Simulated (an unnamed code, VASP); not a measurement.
# SrTiO3: VASP beside the unnamed code, part 2 of 2

Wanted: the spread between two codes on one cell, functional and k mesh.

VASP 6.6.1 and the unnamed code.

So far: The starting structure; VASP: single point, PBE with D3(BJ).

## (3) the unnamed code: single point, PBE with D3(BJ)

Level of this step: the unnamed code beside VASP: Kohn-Sham DFT, plane waves, PBE with D3(BJ) (unnamed code).

The unnamed code runs on its default PAW (the set named soft_2) files.

The same cell, functional, mesh and smearing now go to the unnamed code, which takes its cutoff from its data sets.

Input file input.yaml:

```yaml
crystal:
  lattice:
    - [7.81, 0.0, 0.0]
    - [0.0, 5.5225039611, 0.0]
    - [0.0, 0.0, 26.0631299513]
  atoms:
    - { symbol: O, position: [0.25, 0.25, 0.29505282] }
    - { symbol: O, position: [0.75, 0.25, 0.29505282] }
    - { symbol: O, position: [0.25, 0.75, 0.29505282] }
    - { symbol: O, position: [0.75, 0.75, 0.29505282] }
    - { symbol: O, position: [0.0, 0.0, 0.3480252] }
    - { symbol: O, position: [0.5, 0.0, 0.3480252] }
    - { symbol: O, position: [0.25, 0.75, 0.40099758] }
    - { symbol: O, position: [0.75, 0.75, 0.40099758] }
    - { symbol: O, position: [0.25, 0.25, 0.40099758] }
    - { symbol: O, position: [0.75, 0.25, 0.40099758] }
    - { symbol: O, position: [0.0, 0.5, 0.4577485039] }
    - { symbol: O, position: [0.5, 0.5, 0.4577485039] }
    - { symbol: O, position: [0.25, 0.2537396039, 0.5150001041] }
    - { symbol: O, position: [0.75, 0.2537396039, 0.5150001041] }
    - { symbol: O, position: [0.25, 0.7462603961, 0.5150001041] }
    - { symbol: O, position: [0.75, 0.7462603961, 0.5150001041] }
    - { symbol: O, position: [0.0, 0.0, 0.5781947859] }
    - { symbol: O, position: [0.5, 0.0, 0.5781947859] }
    - { symbol: Sr, position: [0.0, 0.5, 0.3480252] }
    - { symbol: Sr, position: [0.5, 0.5, 0.3480252] }
    - { symbol: Sr, position: [0.0, 0.0, 0.4434681552] }
    - { symbol: Sr, position: [0.5, 0.0, 0.4434681552] }
    - { symbol: Sr, position: [0.0, 0.5, 0.5517792217] }
    - { symbol: Sr, position: [0.5, 0.5, 0.5517792217] }
    - { symbol: Ti, position: [0.25, 0.0, 0.3480252] }
    - { symbol: Ti, position: [0.75, 0.0, 0.3480252] }
    - { symbol: Ti, position: [0.25, 0.5, 0.4480800988] }
    - { symbol: Ti, position: [0.75, 0.5, 0.4480800988] }
    - { symbol: Ti, position: [0.25, 0.0, 0.5592867079] }
    - { symbol: Ti, position: [0.75, 0.0, 0.5592867079] }
hamiltonian:
  xc: pbe
  pseudopotentials: { kind: paw }
  dispersion: d3bj
kpoints:
  mp_grid: { grid: [2, 3, 1] }
scf:
  occupations: { method: gaussian, width: 0.05 }
  n_extra_bands: 11
efield:
  axis: 3
  dipole_correction: true
  ramp_width: 0.04
output:
  forces: true
  eigenvalues: true
```

The run is started by

```
$ dft run input.yaml --threads 8 --pin off --max-ram 18432MiB --backend cpu --events-out ev --progress --plain --runs-dir out
```

Numbers of over 12 decimals in the logs are rounded to 6 here.

The program printed:

```text
scf.n_extra_bands = 11 over 120 filled bands (N_el = 240.0): the run solves 131 bands
Engine: dft, aarch64-unknown-linux-gnu
Pseudopotentials: kind: paw
Pseudopotential: O, paw, valence charge 6, recommended cutoff 420 eV (normal), O.paw
Pseudopotential: Sr, paw, valence charge 10, recommended cutoff 420 eV (normal), Sr.paw
Pseudopotential: Ti, paw, valence charge 12, recommended cutoff 420 eV (normal), Ti.paw
Functional definition: PBE
  parameter kappa = 0.804
  parameter beta = 0.066725
  exchange = pbe_x(kappa = kappa, mu = beta*pi^2/3)
  correlation = pbe_c(beta = beta)
Crystal: 30 atoms, lattice volume = 1124.122 Å³
Basis set: ecut = 420 eV, 21923 PW (Γ), exchange–correlation on 108×80×360 points (8 copies of the dense FFT grid, shifted against one another)
Bands: 131, of which v1, the nominal top of the filled ones, is band 120 counted from 1 (119 counted from 0)
Symmetry: 8 space group operations
Space group: Pmm2 (ITA 25), of the structure as read, at distance tolerance 1.0e-4 Å
k-points: 4 of 6
Non-local potential: O, projectors of the file, l = 0: 2, l = 1: 2, l = 2: 1
Non-local potential: Sr, projectors of the file, l = 0: 3, l = 1: 2, l = 2: 2
Non-local potential: Ti, projectors of the file, l = 0: 3, l = 1: 2, l = 2: 3, l = 3: 1
PAW form: soft (Blöchl's): semilocal exchange-correlation on the pseudo side does not see the compensation charge
PAW one-centre angular grid: O, 110 points (default); XC on 64 Gauss nodes
PAW one-centre angular grid: Sr, 110 points (default); XC on 64 Gauss nodes
PAW one-centre angular grid: Ti, 590 points (default); XC on 64 Gauss nodes
Initial density: superposition of atomic densities (neutral atoms: chi_scale 0, normalization atom), corrected by the library's trained network
Initial wavefunctions: pseudopotential atomic-orbital guess
Functional: x = pbe(κ = 0.804, μ = 0.219515), c = pbe(β = 0.066725)
SCF iter   1: F=—  HF=-46515.870440 eV  |F-HF|=—  |Δ(HF+E_count)|=         —  Δρ=2.16e-2  dr2=3.69e1  ethr=1.77e-3  p=1.202 e·Å  D=1.94e-1 V/Å  ΔV_dip=-5.04 eV  dr2_dipole=1.49e1  V_vac-E_F(+/−)=3.20/8.24 eV  ⟨swp⟩=8.2  Hψ=2848  notcnv=0
efield: sawtooth ramp at fractional position 0.9166 (placed from the atoms, in the widest stretch of the axis that holds none; the zero of the levels goes with the place), width 0.0400; the density the first Hamiltonian is built on has a dipole p = 1.202 e·Å; the dipole correction subtracts the counter field D = 1.94e-1 V/Å, which shifts the + side's vacuum level by -5.04 eV against the − side's; the planar-averaged density in the ramp window peaks in size at 1.6e-6 e/Å³
preconditioner: auto → LDOS  [metal: Δε(μ)=0.037 eV  Ē_g=10.316 eV  σ=0.050 eV  W_gap=0.39  n_scr=182 (ndim 8)  ℏωp=14.9 eV  f_vac=0.620  D(μ)=9.78/eV (n_scr^D=34)  β→1.0]
SCF iter   2: F=—  HF=-46515.978058 eV  |F-HF|=—  |Δ(HF+E_count)|=   1.08e-1  Δρ=5.00e-2  dr2=1.60e2  ethr=1.77e-3  p=1.392 e·Å  D=2.24e-1 V/Å  ΔV_dip=-5.84 eV  dr2_dipole=4.99e1  V_vac-E_F(+/−)=3.16/9.00 eV  ⟨swp⟩=3.0  Hψ=802  notcnv=0  defer=13  recentre
SCF iter   3: F=—  HF=-46515.598625 eV  |F-HF|=—  |Δ(HF+E_count)|=   3.79e-1  Δρ=1.16e-2  dr2=1.12e1  ethr=1.77e-3  p=1.252 e·Å  D=2.02e-1 V/Å  ΔV_dip=-5.25 eV  dr2_dipole=4.38e0  V_vac-E_F(+/−)=3.07/8.33 eV  ⟨swp⟩=3.0  Hψ=779  notcnv=0  defer=11
SCF iter   4: F=—  HF=-46515.416088 eV  |F-HF|=—  |Δ(HF+E_count)|=   1.83e-1  Δρ=7.48e-3  dr2=4.49e0  ethr=1.77e-3  p=1.311 e·Å  D=2.11e-1 V/Å  ΔV_dip=-5.50 eV  dr2_dipole=1.76e0  V_vac-E_F(+/−)=3.04/8.54 eV  ⟨swp⟩=2.0  Hψ=525  notcnv=0  defer=11
SCF iter   5: F=—  HF=-46515.292456 eV  |F-HF|=—  |Δ(HF+E_count)|=   1.24e-1  Δρ=6.26e-3  dr2=3.41e0  ethr=1.77e-3  p=1.369 e·Å  D=2.20e-1 V/Å  ΔV_dip=-5.74 eV  dr2_dipole=1.36e0  V_vac-E_F(+/−)=3.00/8.74 eV  ⟨swp⟩=1.5  Hψ=612  notcnv=0  defer=11
SCF iter   6: F=—  HF=-46515.206669 eV  |F-HF|=—  |Δ(HF+E_count)|=   8.58e-2  Δρ=3.49e-3  dr2=1.18e-1  ethr=1.42e-3  p=1.442 e·Å  D=2.32e-1 V/Å  ΔV_dip=-6.05 eV  dr2_dipole=1.76e-2  V_vac-E_F(+/−)=2.87/8.92 eV  ⟨swp⟩=1.8  Hψ=561  notcnv=0  defer=11
SCF iter   7: F=—  HF=-46515.198193 eV  |F-HF|=—  |Δ(HF+E_count)|=   8.48e-3  Δρ=8.87e-4  dr2=2.29e-2  ethr=4.92e-5  p=1.440 e·Å  D=2.32e-1 V/Å  ΔV_dip=-6.04 eV  dr2_dipole=8.65e-3  V_vac-E_F(+/−)=2.86/8.90 eV  ⟨swp⟩=2.5  Hψ=866  notcnv=0  defer=12
SCF iter   8: F=—  HF=-46515.198701 eV  |F-HF|=—  |Δ(HF+E_count)|=   5.08e-4  Δρ=9.59e-4  dr2=5.01e-2  ethr=9.53e-6  p=1.453 e·Å  D=2.34e-1 V/Å  ΔV_dip=-6.10 eV  dr2_dipole=1.54e-2  V_vac-E_F(+/−)=2.81/8.91 eV  ⟨swp⟩=2.0  Hψ=789  notcnv=0  defer=12
SCF iter   9: F=—  HF=-46515.198945 eV  |F-HF|=—  |Δ(HF+E_count)|=   2.44e-4  Δρ=9.74e-4  dr2=9.57e-2  ethr=9.53e-6  p=1.457 e·Å  D=2.35e-1 V/Å  ΔV_dip=-6.11 eV  dr2_dipole=3.47e-2  V_vac-E_F(+/−)=2.79/8.91 eV  ⟨swp⟩=2.0  Hψ=638  notcnv=0  defer=12
SCF iter  10: F=—  HF=-46515.198770 eV  |F-HF|=—  |Δ(HF+E_count)|=   1.75e-4  Δρ=7.42e-4  dr2=4.65e-2  ethr=9.53e-6  p=1.453 e·Å  D=2.34e-1 V/Å  ΔV_dip=-6.10 eV  dr2_dipole=1.91e-2  V_vac-E_F(+/−)=2.80/8.89 eV  ⟨swp⟩=1.8  Hψ=517  notcnv=0  defer=12
SCF iter  11: F=—  HF=-46515.198705 eV  |F-HF|=—  |Δ(HF+E_count)|=   6.51e-5  Δρ=6.84e-4  dr2=4.93e-2  ethr=9.53e-6  p=1.463 e·Å  D=2.35e-1 V/Å  ΔV_dip=-6.14 eV  dr2_dipole=2.00e-2  V_vac-E_F(+/−)=2.77/8.90 eV  ⟨swp⟩=1.0  Hψ=512  notcnv=0  defer=12
SCF iter  12: F=—  HF=-46515.199463 eV  |F-HF|=—  |Δ(HF+E_count)|=   7.58e-4  Δρ=1.25e-3  dr2=1.56e-1  ethr=9.53e-6  p=1.466 e·Å  D=2.36e-1 V/Å  ΔV_dip=-6.15 eV  dr2_dipole=6.31e-2  V_vac-E_F(+/−)=2.75/8.91 eV  ⟨swp⟩=1.0  Hψ=512  notcnv=0  defer=12  recentre
SCF iter  13: F=—  HF=-46515.198603 eV  |F-HF|=—  |Δ(HF+E_count)|=   8.60e-4  Δρ=4.39e-4  dr2=1.95e-2  ethr=9.53e-6  p=1.464 e·Å  D=2.36e-1 V/Å  ΔV_dip=-6.14 eV  dr2_dipole=8.03e-3  V_vac-E_F(+/−)=2.76/8.90 eV  ⟨swp⟩=1.5  Hψ=519  notcnv=0  defer=12
SCF iter  14: F=—  HF=-46515.198397 eV  |F-HF|=—  |Δ(HF+E_count)|=   2.06e-4  Δρ=6.82e-5  dr2=3.28e-4  ethr=8.11e-6  p=1.464 e·Å  D=2.36e-1 V/Å  ΔV_dip=-6.14 eV  dr2_dipole=1.40e-4  V_vac-E_F(+/−)=2.76/8.90 eV  ⟨swp⟩=1.5  Hψ=610  notcnv=0  defer=12
SCF iter  15: F=—  HF=-46515.198395 eV  |F-HF|=—  |Δ(HF+E_count)|=   2.03e-6  Δρ=4.15e-5  dr2=7.73e-5  ethr=1.37e-7  p=1.463 e·Å  D=2.36e-1 V/Å  ΔV_dip=-6.14 eV  dr2_dipole=3.10e-5  V_vac-E_F(+/−)=2.76/8.90 eV  ⟨swp⟩=2.0  Hψ=845  notcnv=0  defer=12
SCF iter  16: F=—  HF=-46515.197468 eV  |F-HF|=—  |Δ(HF+E_count)|=   9.27e-4  Δρ=2.51e-5  dr2=3.72e-5  ethr=3.22e-8  p=1.463 e·Å  D=2.35e-1 V/Å  ΔV_dip=-6.14 eV  dr2_dipole=1.23e-5  V_vac-E_F(+/−)=2.76/8.90 eV  ⟨swp⟩=2.0  Hψ=916  notcnv=0  defer=12
SCF iter  17: F=—  HF=-46515.197469 eV  |F-HF|=—  |Δ(HF+E_count)|=   1.10e-6  Δρ=1.42e-5  dr2=1.86e-5  ethr=1.55e-8  p=1.463 e·Å  D=2.35e-1 V/Å  ΔV_dip=-6.14 eV  dr2_dipole=7.15e-6  V_vac-E_F(+/−)=2.76/8.90 eV  ⟨swp⟩=1.0  Hψ=512  notcnv=0  defer=12
SCF iter  18: F=—  HF=-46515.197470 eV  |F-HF|=—  |Δ(HF+E_count)|=   9.73e-7  Δρ=5.93e-6  dr2=1.32e-6  ethr=7.76e-9  p=1.463 e·Å  D=2.35e-1 V/Å  ΔV_dip=-6.14 eV  dr2_dipole=1.93e-7  V_vac-E_F(+/−)=2.76/8.90 eV  ⟨swp⟩=1.2  Hψ=536  notcnv=0  defer=12
SCF iter  19: F=—  HF=-46515.197470 eV  |F-HF|=—  |Δ(HF+E_count)|=   3.19e-8  Δρ=1.96e-6  dr2=1.50e-7  ethr=5.52e-10  p=1.463 e·Å  D=2.35e-1 V/Å  ΔV_dip=-6.14 eV  dr2_dipole=4.13e-8  V_vac-E_F(+/−)=2.76/8.90 eV  ⟨swp⟩=3.0  Hψ=851  notcnv=0  defer=12
SCF iter  20: F=-46515.197470 eV  HF=-46515.197470 eV  |F-HF|=3.50e-8  |Δ(HF+E_count)|=   1.37e-7  Δρ=1.10e-6  dr2=3.14e-8  ethr=4.17e-11  p=1.463 e·Å  D=2.35e-1 V/Å  ΔV_dip=-6.14 eV  dr2_dipole=2.16e-9  V_vac-E_F(+/−)=2.76/8.90 eV  ⟨swp⟩=15.0  Hψ=2914  notcnv=0
SCF 1 converged in 20 iterations: F = -46515.197470 eV  dr2 = 3.14e-8
  greatest PAW one-centre occupation: 0.999 electrons in one spin orbital (limit 2), on the Ti atom at site 25 (counted from 0), in its partial waves of l = 0
SCF converged after 20 iterations
Free energy (F): -46515.197470 eV
Harris-Foulkes:  -46515.197470 eV  (|F-HF|=3.50e-8)
Internal energy: -46515.161988 eV  (E = F + TS)
E sigma→0 (E₀):  -46515.179729 eV
Entropy (-TS):   -0.035482 eV (-1.183 meV/atom)
Fermi energy:    -0.123204 eV
Dipole field:    D = 0.235418 V/Å  (p = 1.462487 e·Å, saw-weighted, corrected)
Work function:   Φ+ = 2.7624 eV   Φ− = 8.8981 eV
Levels:          The Fermi level and band energies are counted from a zero that moves with the ramp; work functions are not
--- Per-component energies (eV) ---
  E_band       = -4056.859895
  E_kinetic    = 6264.216926
  E_local      = -258911.140041  (includes V_loc(G=0)·N_el)
  E_nonlocal   = 2102.735893
  E_hartree    = 125896.661775
  E_xc         = -2964.829450
  E_vxc        = -3414.234556  (∫ρ·V_xc dr)
  E_paw        = -25284.061280  (= ΣΔE_a)
  E_vpaw       = -1890.405736  (= ΣTr[D̂ρ^β])
  E_aug_tail   = 0.044166  (compensation charges beyond the density's cutoff)
  E_efield     = 0.172148  (sawtooth field / dipole correction)
  E_vefield    = -1.361322  (∫n·V_field dr)
  E_ewald      = 106386.749881
  E_disp       = -5.712006  (pairwise vdW)
  E_smearing   = -0.035482  (= −TS)
  E_closure    = -0.000000  (closes the sum)
  Σ components = -46515.197470   (vs F -46515.197470, Δ=0.00e0)
--- Forces (eV/Å), atoms counted from 1 ---
  atom   1  O      0.00000000    -0.67015271     2.37945909
  atom   2  O      0.00000000    -0.67015271     2.37945909
  atom   3  O      0.00000000     0.67015271     2.37945909
  atom   4  O      0.00000000     0.67015271     2.37945909
  atom   5  O      0.00000000     0.00000000     2.49045971
  atom   6  O      0.00000000     0.00000000     2.49045971
  atom   7  O      0.00000000    -1.28054615     2.63365125
  atom   8  O      0.00000000    -1.28054615     2.63365125
  atom   9  O      0.00000000     1.28054615     2.63365125
  atom  10  O      0.00000000     1.28054615     2.63365125
  atom  11  O     -0.00000000     0.00000000    -0.00173421
  atom  12  O     -0.00000000     0.00000000    -0.00173421
  atom  13  O      0.00000000    -0.09954884     0.12695895
  atom  14  O      0.00000000    -0.09954884     0.12695895
  atom  15  O      0.00000000     0.09954884     0.12695895
  atom  16  O      0.00000000     0.09954884     0.12695895
  atom  17  O     -0.00000000     0.00000000    -0.03443679
  atom  18  O     -0.00000000     0.00000000    -0.03443679
  atom  19  Sr    -0.00000000     0.00000000    -3.49271209
  atom  20  Sr    -0.00000000     0.00000000    -3.49271209
  atom  21  Sr    -0.00000000     0.00000000    -0.05567303
  atom  22  Sr    -0.00000000     0.00000000    -0.05567303
  atom  23  Sr    -0.00000000     0.00000000    -0.05010814
  atom  24  Sr    -0.00000000     0.00000000    -0.05010814
  atom  25  Ti    -0.00000000     0.00000000    -8.80850803
  atom  26  Ti    -0.00000000     0.00000000    -8.80850803
  atom  27  Ti    -0.00000000     0.00000000    -0.16365489
  atom  28  Ti    -0.00000000     0.00000000    -0.16365489
  atom  29  Ti    -0.00000000     0.00000000    -0.16375693
  atom  30  Ti    -0.00000000     0.00000000    -0.16375693
  max |Σ_I F_I| component: 2.84e-5 eV/Å
--- Band table (eV) ---
  k-point 0: bands = [... 116 lower, -0.3893, -0.3171, -0.1030, -0.0710, 0.0080, 0.3165, 0.3972, 0.4495, ... 7 higher]
  k-point 1: bands = [... 116 lower, -0.2779, -0.2362, -0.1820, -0.1656, -0.0761, -0.0639, 0.1351, 0.1751, ... 7 higher]
  k-point 2: bands = [... 116 lower, -0.2327, -0.2327, -0.0834, -0.0834, 0.2718, 0.2718, 0.3566, 0.3566, ... 7 higher]
  k-point 3: bands = [... 116 lower, -0.2416, -0.2416, -0.1970, -0.1970, -0.1646, -0.1646, 0.1790, 0.1790, ... 7 higher]
```

Elapsed: 15 s, on 8 threads of Arm Neoverse V1, shared host; peak memory 2.6 GiB.

## (4) Differences

Known differences besides the PAW data sets themselves: the data sets hold 240 valence electrons in the unnamed code (default PAW (the set named soft_2) files) and 228 in VASP; the cutoff is 420 eV in the unnamed code and 400 eV in VASP (PREC = Normal, projectors in real space); VASP leaves aspherical gradient terms in its spheres out (LASPH is not set), the unnamed code keeps them. Total energies have different zeros and are not compared.

The two programs side by side:

| quantity | unnamed code | VASP | difference |
| --- | --- | --- | --- |
| work function, lower of the two faces (eV) | 2.76 | 2.75 | +0.01 |
| work function, higher of the two faces (eV) | 8.90 | 8.91 | -0.02 |

Forces on 10 of the 30 atoms, picked by the larger force of the two programs (eV/Å; atoms numbered as in POSCAR):

```csv
atom,"unnamed code x, y, z","VASP x, y, z"
O5,"0.000, 0.000, 2.490","0.000, 0.000, 2.414"
O6,"0.000, 0.000, 2.490","0.000, 0.000, 2.414"
O7,"0.000, -1.281, 2.634","0.000, -1.243, 2.629"
O8,"0.000, -1.281, 2.634","0.000, -1.243, 2.629"
O9,"0.000, 1.281, 2.634","0.000, 1.243, 2.629"
O10,"0.000, 1.281, 2.634","0.000, 1.243, 2.629"
Sr19,"0.000, 0.000, -3.493","0.000, 0.000, -3.503"
Sr20,"0.000, 0.000, -3.493","0.000, 0.000, -3.503"
Ti25,"0.000, 0.000, -8.809","0.000, 0.000, -8.821"
Ti26,"0.000, 0.000, -8.809","0.000, 0.000, -8.821"
```

The forces differ by 52 meV/Å r.m.s., which is 3.1 % of the r.m.s. force of 1.66 eV/Å (both taken over all components).

## (5) What came out

| Property | Result |
| --- | --- |
| r.m.s. force difference (single point, PBE with D3(BJ)) | 3.1 % of the r.m.s. force |

What this shows: The r.m.s. force difference is 3.1 % of the r.m.s. force (single point, PBE with D3(BJ)), at about the 3 % picked in this series as the mark of a large difference. No further run finished for the single point, PBE with D3(BJ) pair; the unlike valence counts (240 against 228 electrons) are a candidate cause, untested here. 2 further runs on this material are not shown. Differences of this kind measure data sets and numerical settings, not the functional's error against experiment.

[Lines on the potential files, build, host, timing and source positions are cut from VASP's logs without a mark.]

[Logs are printed without paths, hosts, clocks, repeated set-up lines and the standing remarks that a program may print on its own settings, such as how far it seeks lower states.]

[Hosts, paths, dates, database ids (printed as entryN), source tags and the programs' standing remarks are cut or masked in the printed files.]
